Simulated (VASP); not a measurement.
# Pd (Palladium): electronic free energy of the static lattice less the lowest against volume, fitted and tested on a withheld row

System: Pd (Palladium), 1 Pd in the cell, space group Fm-3m. From the study “Pd (Palladium): structure and properties in VASP”.

Method: LDA; plane waves and PAW (Pd) (VASP 6.6.1). Settings shared by all rows: PAW datasets (Pd), PAW release LDA 64, 10×10×10 k-mesh, ENCUT 400 eV, ISMEAR 1, SIGMA 0.2 eV. Spin-orbit coupling is left out; it would split some degenerate bands. The k-sampling is coarse for a metal, so the Fermi level, pressures and the shape of the cell carry errors. All values are for a static lattice at zero temperature.

Each row is one run; the cell is scaled evenly and the fractional positions agree within 0.0002.

Results; the value marked ? is withheld:

| volume (Å³/atom) | electronic free energy of the static lattice less the lowest (meV/atom) |
| --- | --- |
| 13.28 | 44.60 |
| 13.562 | 19.73 |
| 13.845 | ? |
| 14.127 | 0.00 |
| 14.41 | 2.96 |
| 14.693 | 12.94 |
| 14.975 | 29.37 |

Q: Choose a law, fit it, and give the withheld electronic free energy of the static lattice less the lowest (volume = 13.845 Å³/atom).

**Law.** Energy against volume follows the Birch–Murnaghan form, which is a polynomial in the Eulerian strain: third order, a cubic in t = (V/14.127)^(−2/3) − 1. In symbols, E = c0 + c1 t + c2 t² + c3 t³, with electronic free energy of the static lattice less the lowest in meV/atom.

**Fit.** Least squares on 6 rows gives c0 = 0.015642, c1 = 76.2737, c2 = 22749.4 and c3 = 14594.

| volume (Å³/atom) | t | computed | fit | computed − fit |
| --- | --- | --- | --- | --- |
| 13.28 | 0.04208 | 44.60 | 44.597 | 0.003 |
| 13.562 | 0.027584 | 19.73 | 19.736 | -0.006 |
| 14.127 | 0 | 0.00 | 0.016 | -0.016 |
| 14.41 | -0.013136 | 2.96 | 2.906 | 0.054 |
| 14.693 | -0.025849 | 12.94 | 12.992 | -0.052 |
| 14.975 | -0.038117 | 29.37 | 29.353 | 0.017 |

The slope vanishes at t = -0.001679, so the minimum lies at V = 14.127 × (1 + t)^(−3/2) = 14.16 Å³/atom. There B = V d²E/dV² = (4/9)(1 + t)² (d²E/dt²) / V = 227 GPa.

**Prediction.** At volume = 13.845 Å³/atom, t = 0.013533, so the law predicts 5.251 meV/atom. The computed value is 5.28 meV/atom, 0.029 above the prediction. The row lies between fitted rows, so this is an interpolation. The miss is about equal to the rms residual of the fit, 0.032.

Wall times in the study that this comes from, which may hold more runs than are used here (VASP, SCF, LDA, Pd, 1 atom, k-mesh 10×10×10, cutoff 400 eV): 5 runs, 2 to 2.4 s each, on 2 MPI ranks of Intel Xeon 6975P-C (Granite Rapids), shared host.

[Hosts, paths, dates, database ids (printed as entryN), source tags and the programs' standing remarks are cut or masked in the printed files.]

[A measured line is paired with the nearest computed mode of its activity, which favours agreement.]

[In band tables of VASP the shares of atoms and orbitals are scaled to a sum of 1 inside the atoms' spheres.]
